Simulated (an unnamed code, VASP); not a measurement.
**Al3GaN4 (Al3GaN4 (Pm)): VASP beside the unnamed code**

One calculation is typed for both programs; each brings its own data sets and cutoff. How far apart do they land? The cell is taken from a series of runs on this material, whose earlier steps may have relaxed, scaled, displaced or heated it; both programs get it as it stands.

Calculated with the unnamed code; plane waves, with VASP 6.6.1 beside it; single point at PBEsol.

## (1) Starting point

The cell holds 48 atoms: 18 Al, 6 Ga and 24 N. Its edges and angles: a = 5.043 Å, b = 9.390 Å, c = 10.836 Å, α = 90.0°, β = 90.0°, γ = 90.0°.

As a file:

```
Al Ga N
1.0
     5.04346    0.00000    0.00013
     0.00000    9.39016    0.00000
    -0.00645    0.00000   10.83602
Al Ga N
18 6 24
Direct
  0.50023 0.16667 0.08367
  0.00092 0.16667 0.41740
  0.00109 0.00000 0.16585
  0.50023 0.16667 0.58367
  0.00092 0.16667 0.91740
  0.00109 0.00000 0.66585
  0.50023 0.50000 0.08367
  0.00092 0.50000 0.41740
  0.00109 0.33333 0.16585
  0.50023 0.50000 0.58367
  0.00092 0.50000 0.91740
  0.00109 0.33333 0.66585
  0.50023 0.83333 0.08367
  0.00092 0.83333 0.41740
  0.00109 0.66667 0.16585
  0.50023 0.83333 0.58367
  0.00092 0.83333 0.91740
  0.00109 0.66667 0.66585
  0.49942 0.00000 0.33310
  0.49942 0.00000 0.83310
  0.49942 0.33333 0.33310
  0.49942 0.33333 0.83310
  0.49942 0.66667 0.33310
  0.49942 0.66667 0.83310
  0.11117 0.00000 0.33316
  0.12246 0.16667 0.08358
  0.62512 0.16667 0.42010
  0.62319 0.00000 0.16315
  0.11117 0.00000 0.83316
  0.12246 0.16667 0.58358
  0.62512 0.16667 0.92010
  0.62319 0.00000 0.66315
  0.11117 0.33333 0.33316
  0.12246 0.50000 0.08358
  0.62512 0.50000 0.42010
  0.62319 0.33333 0.16315
  0.11117 0.33333 0.83316
  0.12246 0.50000 0.58358
  0.62512 0.50000 0.92010
  0.62319 0.33333 0.66315
  0.11117 0.66667 0.33316
  0.12246 0.83333 0.08358
  0.62512 0.83333 0.42010
  0.62319 0.66667 0.16315
  0.11117 0.66667 0.83316
  0.12246 0.83333 0.58358
  0.62512 0.83333 0.92010
  0.62319 0.66667 0.66315
```

## (2) VASP: single point, PBEsol

A single point gives forces, pressure and levels at one fixed geometry, so differences don't come from the geometry; what else differs is listed under the comparison.

Lines of VASP's logs that name or quote its potential files are left out.

File INCAR:

```
SYSTEM = Al3GaN4
PREC = Accurate
ENCUT = 520
EDIFF = 1E-06
NELM = 120
ISMEAR = -1
SIGMA = 0.01
LREAL = Auto
ALGO = Normal
GGA = PS
NBANDS = 160
LORBIT = 11
LWAVE = .FALSE.
LCHARG = .FALSE.
ISIF = 2
ISYM = 2
LASPH = .TRUE.
GGA_COMPAT = .FALSE.
EFERMI = MIDGAP
KPAR = 4
```

File POSCAR:

```
Al3GaN4
1.0
    5.0434601800      0.0000000000      0.0001263900
    0.0000000000      9.3901567800      0.0000000000
   -0.0064481600      0.0000000000     10.8360190400
Al Ga N
18 6 24
Direct
    0.5002285700      0.1666666667      0.0836654650
    0.0009195100      0.1666666667      0.4174026200
    0.0010872700      0.0000000000      0.1658460750
    0.5002285700      0.1666666667      0.5836654650
    0.0009195100      0.1666666667      0.9174026200
    0.0010872700      0.0000000000      0.6658460750
    0.5002285700      0.5000000000      0.0836654650
    0.0009195100      0.5000000000      0.4174026200
    0.0010872700      0.3333333333      0.1658460750
    0.5002285700      0.5000000000      0.5836654650
    0.0009195100      0.5000000000      0.9174026200
    0.0010872700      0.3333333333      0.6658460750
    0.5002285700      0.8333333333      0.0836654650
    0.0009195100      0.8333333333      0.4174026200
    0.0010872700      0.6666666667      0.1658460750
    0.5002285700      0.8333333333      0.5836654650
    0.0009195100      0.8333333333      0.9174026200
    0.0010872700      0.6666666667      0.6658460750
    0.4994195100      0.0000000000      0.3331010100
    0.4994195100      0.0000000000      0.8331010100
    0.4994195100      0.3333333333      0.3331010100
    0.4994195100      0.3333333333      0.8331010100
    0.4994195100      0.6666666667      0.3331010100
    0.4994195100      0.6666666667      0.8331010100
    0.1111745700      0.0000000000      0.3331633100
    0.1224553500      0.1666666667      0.0835775250
    0.6251239000      0.1666666667      0.4200967800
    0.6231903300      0.0000000000      0.1631477200
    0.1111745700      0.0000000000      0.8331633100
    0.1224553500      0.1666666667      0.5835775250
    0.6251239000      0.1666666667      0.9200967800
    0.6231903300      0.0000000000      0.6631477200
    0.1111745700      0.3333333333      0.3331633100
    0.1224553500      0.5000000000      0.0835775250
    0.6251239000      0.5000000000      0.4200967800
    0.6231903300      0.3333333333      0.1631477200
    0.1111745700      0.3333333333      0.8331633100
    0.1224553500      0.5000000000      0.5835775250
    0.6251239000      0.5000000000      0.9200967800
    0.6231903300      0.3333333333      0.6631477200
    0.1111745700      0.6666666667      0.3331633100
    0.1224553500      0.8333333333      0.0835775250
    0.6251239000      0.8333333333      0.4200967800
    0.6231903300      0.6666666667      0.1631477200
    0.1111745700      0.6666666667      0.8331633100
    0.1224553500      0.8333333333      0.5835775250
    0.6251239000      0.8333333333      0.9200967800
    0.6231903300      0.6666666667      0.6631477200
```

File KPOINTS:

```
Points of the shifted mesh
16
Reciprocal
 0.1250000000  0.2500000000  0.2500000000 1
 0.1250000000  0.2500000000  0.7500000000 1
 0.1250000000  0.7500000000  0.2500000000 1
 0.1250000000  0.7500000000  0.7500000000 1
 0.3750000000  0.2500000000  0.2500000000 1
 0.3750000000  0.2500000000  0.7500000000 1
 0.3750000000  0.7500000000  0.2500000000 1
 0.3750000000  0.7500000000  0.7500000000 1
 0.6250000000  0.2500000000  0.2500000000 1
 0.6250000000  0.2500000000  0.7500000000 1
 0.6250000000  0.7500000000  0.2500000000 1
 0.6250000000  0.7500000000  0.7500000000 1
 0.8750000000  0.2500000000  0.2500000000 1
 0.8750000000  0.2500000000  0.7500000000 1
 0.8750000000  0.7500000000  0.2500000000 1
 0.8750000000  0.7500000000  0.7500000000 1
```

PAW data sets: Al, Ga_d and N (PBE family, release 64).

Command:

```console
$ mpirun -np 8 vasp_std
```

Numbers of over 12 decimals in the logs are rounded to 6 here.

Log:

```text
[banner, memory and clock lines left out]
running    8 mpi-ranks, on    1 nodes
[...]
|                                                                             |
|           W    W    AA    RRRRR   N    N  II  N    N   GGGG   !!!           |
|           W    W   A  A   R    R  NN   N  II  NN   N  G    G  !!!           |
|           W    W  A    A  R    R  N N  N  II  N N  N  G       !!!           |
|           W WW W  AAAAAA  RRRRR   N  N N  II  N  N N  G  GGG   !            |
|           WW  WW  A    A  R   R   N   NN  II  N   NN  G    G                |
|           W    W  A    A  R    R  N    N  II  N    N   GGGG   !!!           |
|                                                                             |
|     For optimal performance we recommend to set                             |
|       NCORE = 2 up to number-of-cores-per-socket                            |
|     NCORE specifies how many cores store one orbital (NPAR=cpu/NCORE).      |
|     This setting can greatly improve the performance of VASP for DFT.       |
[...]
|                                                                             |
|     You enforced a specific xc type in the INCAR file but a different       |
|     [... a line on the potential file left out ...]
|     I HOPE YOU KNOW WHAT YOU ARE DOING!                                     |
|                                                                             |

 LDA part: xc-table for (Slater+PW92), standard interpolation
 POSCAR, INCAR and KPOINTS ok, starting setup
[...]
entering main loop
       N       E                     dE             d eps       ncg     rms          rms(c)
DAV:   1     0.333225309099E+04    0.33323E+04   -0.96524E+04  5440   0.199E+03
DAV:   2     0.508426308343E+03   -0.28238E+04   -0.26171E+04  5512   0.607E+02
DAV:   3    -0.318380050358E+03   -0.82681E+03   -0.77505E+03  6640   0.235E+02
DAV:   4    -0.406625460601E+03   -0.88245E+02   -0.86984E+02  6824   0.839E+01
[...]
DAV:  15    -0.360417957073E+03    0.12634E-05   -0.35837E-05  6752   0.184E-02    0.778E-03
DAV:  16    -0.360417956759E+03    0.31376E-06   -0.13603E-05  7440   0.134E-02    0.496E-03
DAV:  17    -0.360417956616E+03    0.14280E-06   -0.20812E-06  3624   0.561E-03
   1 F= -.36041796E+03 E0= -.36041796E+03  d E =0.000000E+00
```

OUTCAR, selected parts (step 2):

```text
  Total       -0.0060679     -0.2033982     -0.1205645      0.0000000      0.0000000     -0.0444019
  in kB       -0.0189442     -0.6350186     -0.3764078      0.0000000      0.0000000     -0.1386249
  external PRESSURE =      -0.3434569 kB  Pullay stress =       0.0000000 kB

 POSITION                                       TOTAL-FORCE (eV/Angst)
 -----------------------------------------------------------------------------------
      2.52234      1.56503      0.90666         0.004939      0.000000      0.003033
      0.00195      1.56503      4.52298         0.001176     -0.000000      0.002534
      0.00441      0.00000      1.79711        -0.000512      0.000000     -0.000594
      2.51912      1.56503      6.32467         0.004939      0.000000      0.003033
     -0.00128      1.56503      9.94099         0.001176     -0.000000      0.002534
      0.00119      0.00000      7.21512        -0.000512      0.000000     -0.000594
      2.52234      4.69508      0.90666         0.004939      0.000000      0.003033
      0.00195      4.69508      4.52298         0.001176      0.000000      0.002534
      0.00441      3.13005      1.79711        -0.000512      0.000000     -0.000594
      2.51912      4.69508      6.32467         0.004939      0.000000      0.003033
     -0.00128      4.69508      9.94099         0.001176      0.000000      0.002534
      0.00119      3.13005      7.21512        -0.000512      0.000000     -0.000594
      2.52234      7.82513      0.90666         0.004939      0.000000      0.003033
      0.00195      7.82513      4.52298         0.001176      0.000000      0.002534
[...]
-----------------------------------------------------------------------------------
    total drift:                               -0.001710      0.000000     -0.009075

  FREE ENERGIE OF THE ION-ELECTRON SYSTEM (eV)
  ---------------------------------------------------
  free  energy   TOTEN  =      -360.4179566165 eV

  energy  without entropy=     -360.4179566165  energy(sigma->0) =     -360.41795662

[... 1 further part left out ...]
```

The run ends at a pressure of -0.03 GPa, with forces up to 0.016 eV/Å.

## (3) the unnamed code: single point, PBEsol

The unnamed code runs on its default PAW (the set named soft_2) files.

The same cell, functional, mesh and smearing now go to the unnamed code.

File input.yaml:

```yaml
crystal:
  lattice:
    - [5.04346018, 0.0, 0.00012639]
    - [0.0, 9.39015678, 0.0]
    - [-0.00644816, 0.0, 10.83601904]
  atoms:
    - { symbol: Al, position: [0.50022857, 0.1666666666667, 0.083665465] }
    - { symbol: Al, position: [0.00091951, 0.1666666666667, 0.41740262] }
    - { symbol: Al, position: [0.00108727, 0.0, 0.165846075] }
    - { symbol: Ga, position: [0.49941951, 0.0, 0.33310101] }
    - { symbol: "N", position: [0.11117457, 0.0, 0.33316331] }
    - { symbol: "N", position: [0.12245535, 0.1666666666667, 0.083577525] }
    - { symbol: "N", position: [0.6251239, 0.1666666666667, 0.42009678] }
    - { symbol: "N", position: [0.62319033, 0.0, 0.16314772] }
    - { symbol: Al, position: [0.50022857, 0.1666666666667, 0.583665465] }
    - { symbol: Al, position: [0.00091951, 0.1666666666667, 0.91740262] }
    - { symbol: Al, position: [0.00108727, 0.0, 0.665846075] }
    - { symbol: Ga, position: [0.49941951, 0.0, 0.83310101] }
    - { symbol: "N", position: [0.11117457, 0.0, 0.83316331] }
    - { symbol: "N", position: [0.12245535, 0.1666666666667, 0.583577525] }
    - { symbol: "N", position: [0.6251239, 0.1666666666667, 0.92009678] }
    - { symbol: "N", position: [0.62319033, 0.0, 0.66314772] }
    - { symbol: Al, position: [0.50022857, 0.5, 0.083665465] }
    - { symbol: Al, position: [0.00091951, 0.5, 0.41740262] }
    - { symbol: Al, position: [0.00108727, 0.3333333333333, 0.165846075] }
    - { symbol: Ga, position: [0.49941951, 0.3333333333333, 0.33310101] }
    - { symbol: "N", position: [0.11117457, 0.3333333333333, 0.33316331] }
    - { symbol: "N", position: [0.12245535, 0.5, 0.083577525] }
    - { symbol: "N", position: [0.6251239, 0.5, 0.42009678] }
    - { symbol: "N", position: [0.62319033, 0.3333333333333, 0.16314772] }
    - { symbol: Al, position: [0.50022857, 0.5, 0.583665465] }
    - { symbol: Al, position: [0.00091951, 0.5, 0.91740262] }
    - { symbol: Al, position: [0.00108727, 0.3333333333333, 0.665846075] }
    - { symbol: Ga, position: [0.49941951, 0.3333333333333, 0.83310101] }
    - { symbol: "N", position: [0.11117457, 0.3333333333333, 0.83316331] }
    - { symbol: "N", position: [0.12245535, 0.5, 0.583577525] }
    - { symbol: "N", position: [0.6251239, 0.5, 0.92009678] }
    - { symbol: "N", position: [0.62319033, 0.3333333333333, 0.66314772] }
    - { symbol: Al, position: [0.50022857, 0.8333333333333, 0.083665465] }
    - { symbol: Al, position: [0.00091951, 0.8333333333333, 0.41740262] }
    - { symbol: Al, position: [0.00108727, 0.6666666666667, 0.165846075] }
    - { symbol: Ga, position: [0.49941951, 0.6666666666667, 0.33310101] }
    - { symbol: "N", position: [0.11117457, 0.6666666666667, 0.33316331] }
    - { symbol: "N", position: [0.12245535, 0.8333333333333, 0.083577525] }
    - { symbol: "N", position: [0.6251239, 0.8333333333333, 0.42009678] }
    - { symbol: "N", position: [0.62319033, 0.6666666666667, 0.16314772] }
    - { symbol: Al, position: [0.50022857, 0.8333333333333, 0.583665465] }
    - { symbol: Al, position: [0.00091951, 0.8333333333333, 0.91740262] }
    - { symbol: Al, position: [0.00108727, 0.6666666666667, 0.665846075] }
    - { symbol: Ga, position: [0.49941951, 0.6666666666667, 0.83310101] }
    - { symbol: "N", position: [0.11117457, 0.6666666666667, 0.83316331] }
    - { symbol: "N", position: [0.12245535, 0.8333333333333, 0.583577525] }
    - { symbol: "N", position: [0.6251239, 0.8333333333333, 0.92009678] }
    - { symbol: "N", position: [0.62319033, 0.6666666666667, 0.66314772] }
basis:
  ecutwfc: 420.0
  ecutrho_ratio: 4
  xc_grid: 2
  fft_grid_basis: typed
  precision: f64
kpoints:
  mp_grid: { grid: [4, 2, 2], shift: [0.5, 0.5, 0.5] }
hamiltonian:
  xc: pbesol
  pseudopotentials: { kind: paw }
scf:
  max_iter: 60
  self_checks: high
  occupations: { method: fermi_dirac, width: 0.01 }
output:
  forces: true
checkpoint:
  write: "../host.point.run"
  compress: false
  write_wavefunctions: true
  write_every: 100000
```

Command:

```console
$ dft run input.yaml --threads 4 --pin off --max-ram 7536MiB --backend cpu --events-out ev --progress --plain --runs-dir out
```

Log:

```text
Engine: dft, aarch64-unknown-linux-gnu
Pseudopotentials: kind: paw
Pseudopotential: Al, paw, valence charge 3, recommended cutoff 420 eV (normal), Al.paw
Pseudopotential: Ga, paw, valence charge 13, recommended cutoff 420 eV (normal), Ga.paw
Pseudopotential: N, paw, valence charge 5, recommended cutoff 420 eV (normal), N.paw
Functional definition: PBEsol
  exchange = pbesol_x
  correlation = pbesol_c
Crystal: 48 atoms, lattice volume = 513.182 Å³
Basis set: ecut = 420 eV, 10011 PW (Γ), exchange–correlation on 72×128×150 points (8 copies of the dense FFT grid, shifted against one another)
Bands: 174, of which v1, the nominal top of the filled ones, is band 126 counted from 1 (125 counted from 0)
Symmetry: 12 space group operations
Space group: Pm (ITA 6), of the structure as read, at distance tolerance 8.0e-5 Å
k-points: 4 of 16 (time reversal used)
Non-local potential: Al, projectors of the file, l = 0: 2, l = 1: 2, l = 2: 1
Non-local potential: Ga, projectors of the file, l = 0: 2, l = 1: 2, l = 2: 3, l = 3: 1
Non-local potential: N, projectors of the file, l = 0: 2, l = 1: 2, l = 2: 1
PAW form: soft (Blöchl's): semilocal exchange-correlation on the pseudo side does not see the compensation charge
PAW frozen core: Al, regenerated for the run's functional, and the local potential with it (the file was generated under x = pbe(κ = 0.804, μ = 0.219515), c = pbe(β = 0.066725))
PAW frozen core: Ga, regenerated for the run's functional, and the local potential with it (the file was generated under x = pbe(κ = 0.804, μ = 0.219515), c = pbe(β = 0.066725))
PAW frozen core: N, regenerated for the run's functional, and the local potential with it (the file was generated under x = pbe(κ = 0.804, μ = 0.219515), c = pbe(β = 0.066725))
PAW one-centre angular grid: Al, 110 points (default); XC on 64 Gauss nodes
PAW one-centre angular grid: Ga, 590 points (default); XC on 64 Gauss nodes
PAW one-centre angular grid: N, 110 points (default); XC on 64 Gauss nodes
Initial density: superposition of atomic densities (neutral atoms: chi_scale 0, normalization atom), corrected by the library's trained network
Initial wavefunctions: pseudopotential atomic-orbital guess
Functional: x = pbesol(κ = 0.804, μ = 0.123457), c = pbesol(β = 0.046)
SCF iter   1: F=—  HF=-41044.332976 eV  |F-HF|=—  |Δ(HF+E_count)|=         —  Δρ=1.10e-2  dr2=6.58e-1  ethr=1.77e-3  ⟨swp⟩=5.8  Hψ=2767  notcnv=0  defer=103
preconditioner: auto → Resta (q_TF=auto, 2.423 Å⁻¹)  ε∞=4.2  [insulator: Δε(μ)=4.325 eV  Ē_g=14.593 eV  σ=0.010 eV  W_gap=1.00  n_scr=116 (ndim 8)  ℏωp=26.0 eV  f_vac=0.000  D(μ)=0.00/eV (n_scr^D=0)  ε∞_Penn≈4.2]
SCF iter   2: F=—  HF=-41044.160684 eV  |F-HF|=—  |Δ(HF+E_count)|=   1.72e-1  Δρ=3.63e-3  dr2=8.77e-2  ethr=2.61e-4  ⟨swp⟩=2.2  Hψ=992  notcnv=0  defer=163
SCF iter   3: F=—  HF=-41044.137102 eV  |F-HF|=—  |Δ(HF+E_count)|=   2.36e-2  Δρ=8.53e-4  dr2=3.87e-3  ethr=3.48e-5  ⟨swp⟩=2.0  Hψ=1003  notcnv=0  defer=163
SCF iter   4: F=—  HF=-41044.136546 eV  |F-HF|=—  |Δ(HF+E_count)|=   5.55e-4  Δρ=3.72e-4  dr2=7.12e-4  ethr=1.54e-6  ⟨swp⟩=2.0  Hψ=1059  notcnv=0  defer=163
SCF iter   5: F=—  HF=-41044.135931 eV  |F-HF|=—  |Δ(HF+E_count)|=   6.15e-4  Δρ=8.96e-5  dr2=6.71e-5  ethr=2.82e-7  ⟨swp⟩=2.0  Hψ=1057  notcnv=0  defer=163
SCF iter   6: F=—  HF=-41044.134526 eV  |F-HF|=—  |Δ(HF+E_count)|=   1.41e-3  Δρ=2.34e-5  dr2=3.95e-6  ethr=2.66e-8  ⟨swp⟩=2.0  Hψ=905  notcnv=0  defer=163
SCF iter   7: F=-41044.134525 eV  HF=-41044.134525 eV  |F-HF|=7.95e-9  |Δ(HF+E_count)|=   1.19e-6  Δρ=4.32e-6  dr2=9.67e-8  ethr=3.97e-11  ⟨swp⟩=12.2  Hψ=3894  notcnv=0
SCF 1 converged in 7 iterations: F = -41044.134525 eV  dr2 = 9.67e-8
  greatest PAW one-centre occupation: 0.995 electrons in one spin orbital (limit 2), on the Ga atom at site 43 (counted from 0), in its partial waves of l = 2
SCF converged after 7 iterations
Free energy (F): -41044.134525 eV
Harris-Foulkes:  -41044.134525 eV  (|F-HF|=7.95e-9)
Internal energy: -41044.134525 eV  (E = F + TS)
E sigma→0 (E₀):  -41044.134525 eV
Fermi energy:    9.738396 eV
--- Per-component energies (eV) ---
  E_band       = 135.023126
  E_kinetic    = 4337.122105
  E_local      = -19006.027941  (includes V_loc(G=0)·N_el)
  E_nonlocal   = 3855.295717
  E_hartree    = 8364.629394
  E_xc         = -2578.405359
  E_vxc        = -2737.424328  (∫ρ·V_xc dr)
  E_paw        = -22855.847101  (= ΣΔE_a)
  E_vpaw       = -3043.189055  (= ΣTr[D̂ρ^β])
  E_aug_tail   = 0.001791  (compensation charges beyond the density's cutoff)
  E_ewald      = -13167.099872
  E_core_change = 6.196741  (= ΣΔE_core)
  E_smearing   = -0.000000  (= −TS)
  E_closure    = -0.000000  (closes the sum)
  Σ components = -41044.134525   (vs F -41044.134525, Δ=0.00e0)
--- Forces (eV/Å), atoms counted from 1 ---
  atom   1  Al     0.00377722    -0.00000000     0.00221294
[...]
atom   8  N     -0.00022118     0.00000000     0.00003518
  atom   9  Al     0.00377722     0.00000000     0.00221294
  atom  10  Al     0.00116357     0.00000000     0.00352602
  atom  11  Al    -0.00042061     0.00000000    -0.00061211
  atom  12  Ga    -0.00192834     0.00000000    -0.00072010
  atom  13  N      0.00139935    -0.00000000    -0.00191040
  atom  14  N     -0.00197324     0.00000000    -0.00215627
  atom  15  N     -0.00179119     0.00000000    -0.00037444
  atom  16  N     -0.00022118     0.00000000     0.00003518
  atom  17  Al     0.00377722     0.00000000     0.00221294
  atom  18  Al     0.00116357     0.00000000     0.00352602
  atom  19  Al    -0.00042061     0.00000000    -0.00061211
  atom  20  Ga    -0.00192834     0.00000000    -0.00072010
  atom  21  N      0.00139935    -0.00000000    -0.00191040
  atom  22  N     -0.00197324     0.00000000    -0.00215627
  atom  23  N     -0.00179119     0.00000000    -0.00037444
  atom  24  N     -0.00022118     0.00000000     0.00003518
  atom  25  Al     0.00377722     0.00000000     0.00221294
  atom  26  Al     0.00116357     0.00000000     0.00352602
  atom  27  Al    -0.00042061    -0.00000000    -0.00061211
  atom  28  Ga    -0.00192834     0.00000000    -0.00072010
  atom  29  N      0.00139935    -0.00000000    -0.00191040
  atom  30  N     -0.00197324     0.00000000    -0.00215627
[...]
atom  41  Al     0.00377722     0.00000000     0.00221294
  atom  42  Al     0.00116357     0.00000000     0.00352602
  atom  43  Al    -0.00042061    -0.00000000    -0.00061211
  atom  44  Ga    -0.00192834     0.00000000    -0.00072010
  atom  45  N      0.00139935    -0.00000000    -0.00191040
  atom  46  N     -0.00197324     0.00000000    -0.00215627
  atom  47  N     -0.00179119     0.00000000    -0.00037444
  atom  48  N     -0.00022118     0.00000000     0.00003518
  max |Σ_I F_I| component: 3.36e-5 eV/Å
--- Band table (eV) ---
  k-point 0: bands = [... 122 lower, 7.2851, 7.3491, 7.5165, 7.5329, 11.9310, 12.9501, 12.9654, 12.9935, ... 44 higher]
  k-point 1: bands = [... 122 lower, 7.2969, 7.3768, 7.4739, 7.5448, 11.9454, 12.8753, 12.9426, 12.9478, ... 44 higher]
  k-point 2: bands = [... 122 lower, 6.8826, 6.9765, 7.1164, 7.3129, 12.5372, 12.5445, 12.7593, 13.2634, ... 44 higher]
  k-point 3: bands = [... 122 lower, 6.9504, 6.9998, 7.0864, 7.3264, 12.3809, 12.6832, 12.8315, 13.1488, ... 44 higher]
```

Elapsed: 24 s, on 4 threads of Arm Neoverse V1, shared host; peak memory 1.4 GiB.

[end of part 1 of 2]

[Lines on the potential files, build, host, timing and source positions are cut from VASP's logs without a mark.]

[Logs are printed without paths, hosts, clocks, repeated set-up lines and the standing remarks that a program may print on its own settings, such as how far it seeks lower states.]

[Hosts, paths, dates, database ids (printed as entryN), source tags and the programs' standing remarks are cut or masked in the printed files.]
